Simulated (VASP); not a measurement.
# Ti2CS (P6_3/mmc) in VASP: single point with r2SCAN

Aim: the single point of Ti2CS with r2SCAN.

All numbers are computed with VASP 6.6.1; they aren't measurements. Logs are shortened: lines on timing, memory, paths and dates and some standing lists are left out, and cuts for length are marked.

## 1. The cell of the first run

Symmetry: P6_3/mmc, No. 194, hexagonal system. Conventional cell: a = 3.204 Å, b = 3.204 Å, c = 11.219 Å, α = 90.00°, β = 90.00°, γ = 120.00°. Ti (site symmetry 3m) has 3 C at 2.16 Å and 3 S at 2.51 Å and 3 Ti at 2.89 Å within 2.9 Å. C (site symmetry -3m) has 6 Ti at 2.16 Å within 2.9 Å. S (site symmetry -6m2) has 6 Ti at 2.51 Å and 6 S at 3.20 Å and 6 C at 3.36 Å within 3.4 Å.

## 2. Single point, r2SCAN

POSCAR

```
Ti2CS
1.0
    3.2038522572      0.0000000000      0.0000000000
   -1.6019261286      2.7746174447      0.0000000000
    0.0000000000      0.0000000000     11.2189170180
Ti C S
4 2 2
Direct
    0.3333333333      0.6666666667      0.0989968323
    0.6666666667      0.3333333333      0.5989968323
    0.3333333333      0.6666666667      0.4010031677
    0.6666666667      0.3333333333      0.9010031677
    0.0000000000      0.0000000000      0.0000000000
    0.0000000000      0.0000000000      0.5000000000
    0.6666666667      0.3333333333      0.2500000000
    0.3333333333      0.6666666667      0.7500000000
```

INCAR.step1

```
ALGO = Normal
EDIFF = 1E-4
ENCUT = 520
GGA = PE
ISMEAR = -1
LASPH = True
LCHARG = False
LREAL = False
LWAVE = True
NBANDS = 44
NELM = 60
PREC = Accurate
SIGMA = 0.1
```

INCAR.step2

```
ALGO = Normal
EDIFF = 1E-6
ENCUT = 520
ISIF = 2
ISMEAR = -1
ISTART = 1
LASPH = True
LCHARG = False
LMIXTAU = True
LREAL = False
LWAVE = False
METAGGA = R2SCAN
NBANDS = 44
NELM = 60
PREC = Accurate
SIGMA = 0.1
```

KPOINTS

```
k-points
0
Gamma
  11 11 3
```

Potentials or basis: VASP PAW PBE potentials, release 64 (Ti_sv, C, S).

Launch:

```sh
$ cat potpaw_PBE.64/Ti_sv/POTCAR potpaw_PBE.64/C/POTCAR potpaw_PBE.64/S/POTCAR > POTCAR
$ cp INCAR.step1 INCAR
$ mpirun -np 1 vasp_std > vasp.out
$ cp INCAR.step2 INCAR
$ mpirun -np 1 vasp_std > vasp.out
```

OUTCAR:

```text
EDIFF = 1E-6
   ENCUT = 520
   ISIF = 2
   ISMEAR = -1
   ISTART = 1
   LASPH = True
   LREAL = False
   METAGGA = R2SCAN
   NELM = 60
   PREC = Accurate

 ion  position               nearest neighbor table
   1  0.333  0.667  0.099-   5 2.16   5 2.16   5 2.16   7 2.51   7 2.51   7 2.51   4 2.89   4 2.89
                             4 2.89
   2  0.667  0.333  0.599-   6 2.16   6 2.16   6 2.16   8 2.51   8 2.51   8 2.51   3 2.89   3 2.89
                             3 2.89
   3  0.333  0.667  0.401-   6 2.16   6 2.16   6 2.16   7 2.51   7 2.51   7 2.51   2 2.89   2 2.89
                             2 2.89
   4  0.667  0.333  0.901-   5 2.16   5 2.16   5 2.16   8 2.51   8 2.51   8 2.51   1 2.89   1 2.89
                             1 2.89
   5  0.000  0.000  0.000-   1 2.16   4 2.16   1 2.16   4 2.16   4 2.16   1 2.16
   6  0.000  0.000  0.500-   2 2.16   3 2.16   3 2.16   2 2.16   2 2.16   3 2.16
   7  0.667  0.333  0.250-   1 2.51   3 2.51   1 2.51   3 2.51   1 2.51   3 2.51
   8  0.333  0.667  0.750-   2 2.51   4 2.51   2 2.51   4 2.51   2 2.51   4 2.51

  LATTYP: Found a hexagonal cell.
 ALAT       =     3.2038522572
 C/A-ratio  =     3.5016961200

  Lattice vectors:

 A1 = (   3.2038522572,   0.0000000000,   0.0000000000)
 A2 = (  -1.6019261286,   2.7746174447,   0.0000000000)
 A3 = (   0.0000000000,   0.0000000000,  11.2189170180)

Analysis of symmetry for initial positions (statically):
=====================================================================
 Subroutine PRICEL returns:
 Original cell was already a primitive cell.

 Routine SETGRP: Setting up the symmetry group for a
 hexagonal supercell.

 Subroutine GETGRP returns: Found 24 space group operations
 (whereof 12 operations were pure point group operations)
 out of a pool of 24 trial point group operations.

The static configuration has the point symmetry D_3d.
 The point group associated with its full space group is D_6h.

Analysis of symmetry for dynamics (positions and initial velocities):
=====================================================================
 Subroutine PRICEL returns:
 Original cell was already a primitive cell.

 Routine SETGRP: Setting up the symmetry group for a
 hexagonal supercell.

 Subroutine GETGRP returns: Found 24 space group operations
 (whereof 12 operations were pure point group operations)
 out of a pool of 24 trial point group operations.

The dynamic configuration has the point symmetry D_3d.
 The point group associated with its full space group is D_6h.

 Subroutine INISYM returns: Found 24 space group operations
 (whereof 12 operations are pure point group operations),
 and found     1 'primitive' translations

----------------------------------------------------------------------------------------

                                     Primitive cell

  volume of cell :      99.7302

  direct lattice vectors                    reciprocal lattice vectors
     3.203852257  0.000000000  0.000000000     0.312124255  0.180205023  0.000000000
    -1.601926129  2.774617445  0.000000000     0.000000000  0.360410046  0.000000000
     0.000000000  0.000000000 11.218917018     0.000000000  0.000000000  0.089135163

  length of vectors
     3.203852257  3.203852257 11.218917018     0.360410046  0.360410046  0.089135163

  position of ions in fractional coordinates (direct lattice)
     0.333333333  0.666666667  0.098996832
     0.666666667  0.333333333  0.598996832
     0.333333333  0.666666667  0.401003168
     0.666666667  0.333333333  0.901003168
     0.000000000  0.000000000  0.000000000
     0.000000000  0.000000000  0.500000000
     0.666666667  0.333333333  0.250000000
     0.333333333  0.666666667  0.750000000

  ion indices of the primitive-cell ions
   primitive index   ion index
                 1           1
                 2           2
                 3           3
                 4           4
                 5           5
                 6           6
                 7           7
                 8           8

----------------------------------------------------------------------------------------

 KPOINTS: k-points

Automatic generation of k-mesh.
 Grid dimensions read from file:
 generate k-points for:   11   11    3

 Generating k-lattice:

  Cartesian coordinates                     Fractional coordinates (reciprocal lattice)
     0.028374932  0.016382275  0.000000000     0.090909091  0.000000000  0.000000000
     0.000000000  0.032764550  0.000000000     0.000000000  0.090909091  0.000000000
     0.000000000  0.000000000  0.029711721     0.000000000  0.000000000  0.333333333

  Length of vectors
     0.032764550  0.032764550  0.029711721

  Shift w.r.t. Gamma in fractional coordinates (k-lattice)
     0.000000000  0.000000000  0.000000000

 Subroutine IBZKPT returns following result:
 ===========================================

 Found     32 irreducible k-points:

 Following reciprocal coordinates:
            Coordinates               Weight
  0.000000  0.000000  0.000000      1.000000
  0.090909  0.000000  0.000000      6.000000
  0.181818  0.000000  0.000000      6.000000
  0.272727 -0.000000  0.000000      6.000000
  0.363636  0.000000  0.000000      6.000000
  0.454545  0.000000  0.000000      6.000000
[... 16 lines left out ...]
  0.090909  0.090909  0.333333     12.000000
  0.181818  0.090909  0.333333     24.000000
 [... further k-points ...]
   k-points           NKPTS =     32   k-points in BZ     NKDIM =     32   number of bands    NBANDS=     44
   number of dos      NEDOS =    301   number of ions     NIONS =      8
   total plane-waves  NPLWV =  48384
   dimension x,y,z NGX =    24 NGY =   24 NGZ =   84
   dimension x,y,z NGXF=    48 NGYF=   48 NGZF=  168
   ions per type =               4   2   2
   NGX,Y,Z   is equivalent  to a cutoff of  12.45, 12.45, 12.45 a.u.
   NGXF,Y,Z  is equivalent  to a cutoff of  24.91, 24.91, 24.89 a.u.
 SYSTEM =  unknown system
   PREC   = accura    normal or accurate (medium, high low for compatibility)
   ISTART =      1    job   : 0-new  1-cont  2-samecut
   ICHARG =      0    charge: 1-file 2-atom 10-const
   ISPIN  =      1    spin polarized calculation?
   LNONCOLLINEAR =      F non collinear calculations
   LSORBIT =      F    spin-orbit coupling
   LASPH  =      T    aspherical Exc in radial PAW
   ENCUT  =  520.0 eV  38.22 Ry    6.18 a.u.   5.96  5.96 20.86*2*pi/ulx,y,z
   NELM   =     60;   NELMIN=  2; NELMDL=  0     # of ELM steps
   EDIFF  = 0.1E-05   stopping-criterion for ELM
   LREAL  =      F    real-space projection
   EDIFFG = 0.1E-04   stopping-criterion for IOM
   NSW    =      0    number of steps for IOM
   IBRION =     -1    ionic relax: 0-MD 1-quasi-New 2-CG
   NFREE  =      0    steps in history (QN), initial steepest desc. (CG)
   ISIF   =      2    stress and relaxation
   ISYM   =      2    0-nonsym 1-usesym 2-fastsym
   POTIM  = 0.5000    time-step for ionic-motion
   TEBEG  =    0.0;   TEEND  =   0.0 temperature during run
   PSTRESS=    0.0 pullay stress
   NELECT =      68.0000    total number of electrons
   NUPDOWN=      -1.0000    fix difference up-down
   EMIN   =  10.00;   EMAX   =-10.00  energy-range for DOS
   EFERMI =   0.00;   METHOD = LEGACY
   ISMEAR =    -1;   SIGMA  =   0.10  broadening in eV -4-tet -1-fermi 0-gaus
   EFERMI_NEDOS =   21; number of points for ismear=-14 and -15
   IALGO  =     38    algorithm
   IMIX   =      4    mixing-type and parameters
     AMIX     =   0.40;   BMIX     =  1.00
     AMIX_MAG =   1.60;   BMIX_MAG =  1.00
  volume/ion in A,a.u.               =      12.47        84.13
  Fermi-wavevector in a.u.,A,eV,Ry     =   1.440906  2.722917 28.248550  2.076210
  Thomas-Fermi vector in A             =   2.559598
   LORBIT       =      0    0 simple, 1 ext, 2 COOP (PROOUT), +10 PAW based schemes
   METAGGA = R2SCAN    functional components
   LHFCALC =     F    Hartree Fock is set to
   AEXX    =    0.0000 exact exchange contribution
   IVDW    =     0    specifies the selected vdW correction
   LEPSILON=     F    determine dielectric tensor
   LRPA    =     F    only Hartree local field effects (RPA)
 non-spin polarized calculation
  energy-cutoff  :      520.00
  volume of cell :       99.73
 maximum number of plane-waves:      2724
 NGX is ok and might be reduce to    24
   NGX = 11   NGY = 11   NGZ = 41

 number of electron      68.0000012 magnetization

 Free energy of the ion-electron system (eV)
  ---------------------------------------------------
  ext. energy  EPLUGINS =         0.00000000
  ---------------------------------------------------
  free energy    TOTEN  =       -99.16563599 eV

  energy without entropy =      -99.09105457  energy(sigma->0) =      -99.12834528

 E-fermi :  10.1290     XC(G=0): -12.9157

 val. band max:       10.0736784847   @ k =   0.0000   0.0000   0.3333
 cond. band min:      10.1543710787   @ k =   0.0909   0.0909   0.3333
 fundamental gap:      0.0806925940
 Fermi energy:        10.1290180445

 k-point     1 :       0.0000    0.0000    0.0000
  band No.  band energies     occupation
      1     -49.5648      2.00000
      2     -49.5609      2.00000
      3     -49.4929      2.00000
      4     -49.4889      2.00000
      5     -25.0486      2.00000
      6     -24.9867      2.00000
[... 36 lines left out ...]
     43      12.2444      0.00000
     44      12.4211      0.00000

 k-point     2 :       0.0909    0.0000    0.0000
  band No.  band energies     occupation
      1     -49.5612      2.00000
      2     -49.5574      2.00000
      3     -49.4919      2.00000
      4     -49.4879      2.00000
      5     -25.0408      2.00000
      6     -24.9808      2.00000
[... 36 lines left out ...]
     43      12.2891      0.00000
     44      12.2955      0.00000

 k-point     3 :       0.1818    0.0000    0.0000
  band No.  band energies     occupation
      1     -49.5513      2.00000
      2     -49.5475      2.00000
      3     -49.4894      2.00000
      4     -49.4856      2.00000
      5     -25.0204      2.00000
      6     -24.9663      2.00000
[... 976 lines left out ...]
     43      12.1733      0.00000
     44      12.2842      0.00000

 k-point    24 :       0.1818    0.0909    0.3333
  band No.  band energies     occupation
      1     -49.5417      2.00000
      2     -49.5399      2.00000
      3     -49.4867      2.00000
      4     -49.4849      2.00000
      5     -24.9941      2.00000
      6     -24.9704      2.00000
[... 36 lines left out ...]
     43      12.2937      0.00000
     44      12.5585      0.00000

 [... further k-points ...]

------------------------ aborting loop because EDIFF is reached ----------------------------------------

  FORCE on cell =-STRESS in cart. coord.  units (eV):
  Direction    XX          YY          ZZ          XY          YZ          ZX
  --------------------------------------------------------------------------------------
  -------------------------------------------------------------------------------------
  Total        0.3482744      0.3482744      0.3961487      0.0000000      0.0000000      0.0000000
  in kB        5.5950706      5.5950706      6.3641778      0.0000000      0.0000000      0.0000000
  external PRESSURE =       5.8514397 kB  Pullay stress =       0.0000000 kB

 VOLUME and BASIS-vectors are now :
 -----------------------------------------------------------------------------
  energy-cutoff  :      520.00
  volume of cell :       99.73
      direct lattice vectors                 reciprocal lattice vectors
     3.203852257  0.000000000  0.000000000     0.312124255  0.180205023  0.000000000
    -1.601926129  2.774617445  0.000000000     0.000000000  0.360410046  0.000000000
     0.000000000  0.000000000 11.218917018     0.000000000  0.000000000  0.089135163

 POSITION                                       TOTAL-FORCE (eV/Angst)
 -----------------------------------------------------------------------------------
     -0.00000      1.84974      1.11064        -0.000000      0.000000      0.048061
      1.60193      0.92487      6.72010         0.000000     -0.000000      0.048061
     -0.00000      1.84974      4.49882        -0.000000      0.000000     -0.048061
      1.60193      0.92487     10.10828         0.000000      0.000000     -0.048061
      0.00000      0.00000      0.00000        -0.000000      0.000000      0.000000
      0.00000      0.00000      5.60946        -0.000000      0.000000      0.000000
      1.60193      0.92487      2.80473        -0.000000      0.000000     -0.000000
     -0.00000      1.84974      8.41419         0.000000     -0.000000     -0.000000
 -----------------------------------------------------------------------------------
    total drift:                               -0.000000      0.000000      0.000000

  FREE ENERGIE OF THE ION-ELECTRON SYSTEM (eV)
  ---------------------------------------------------
  free  energy   TOTEN  =       -99.1656359900 eV

  energy  without entropy=      -99.0910545736  energy(sigma->0) =      -99.12834528
```

It took 6.2 min on 1 thread of Intel Xeon Platinum 8375C at 2.90GHz (Ice Lake), shared host; peak memory 0.29 GiB.

Results:

| Item | Value |
| --- | --- |
| Free energy | -99.1656 eV |
| Pressure | 0.6 GPa |
| Largest force | 0.048 eV/Å |
| Band gap on the k mesh | zero (bands 34 and 35 overlap by 0.51 eV) |

Forces in eV/Å, atoms in the order of the input:
```
Ti   0.000  0.000  0.048
Ti   0.000  0.000  0.048
Ti   0.000  0.000 -0.048
Ti   0.000  0.000 -0.048
C    0.000  0.000  0.000
C    0.000  0.000  0.000
S    0.000  0.000  0.000
S    0.000  0.000  0.000
```

Caveat: the PAW data sets were made with another functional, which shifts forces and pressure a little.

The gap in the log of VASP goes by the Fermi energy; the results here count the filled bands.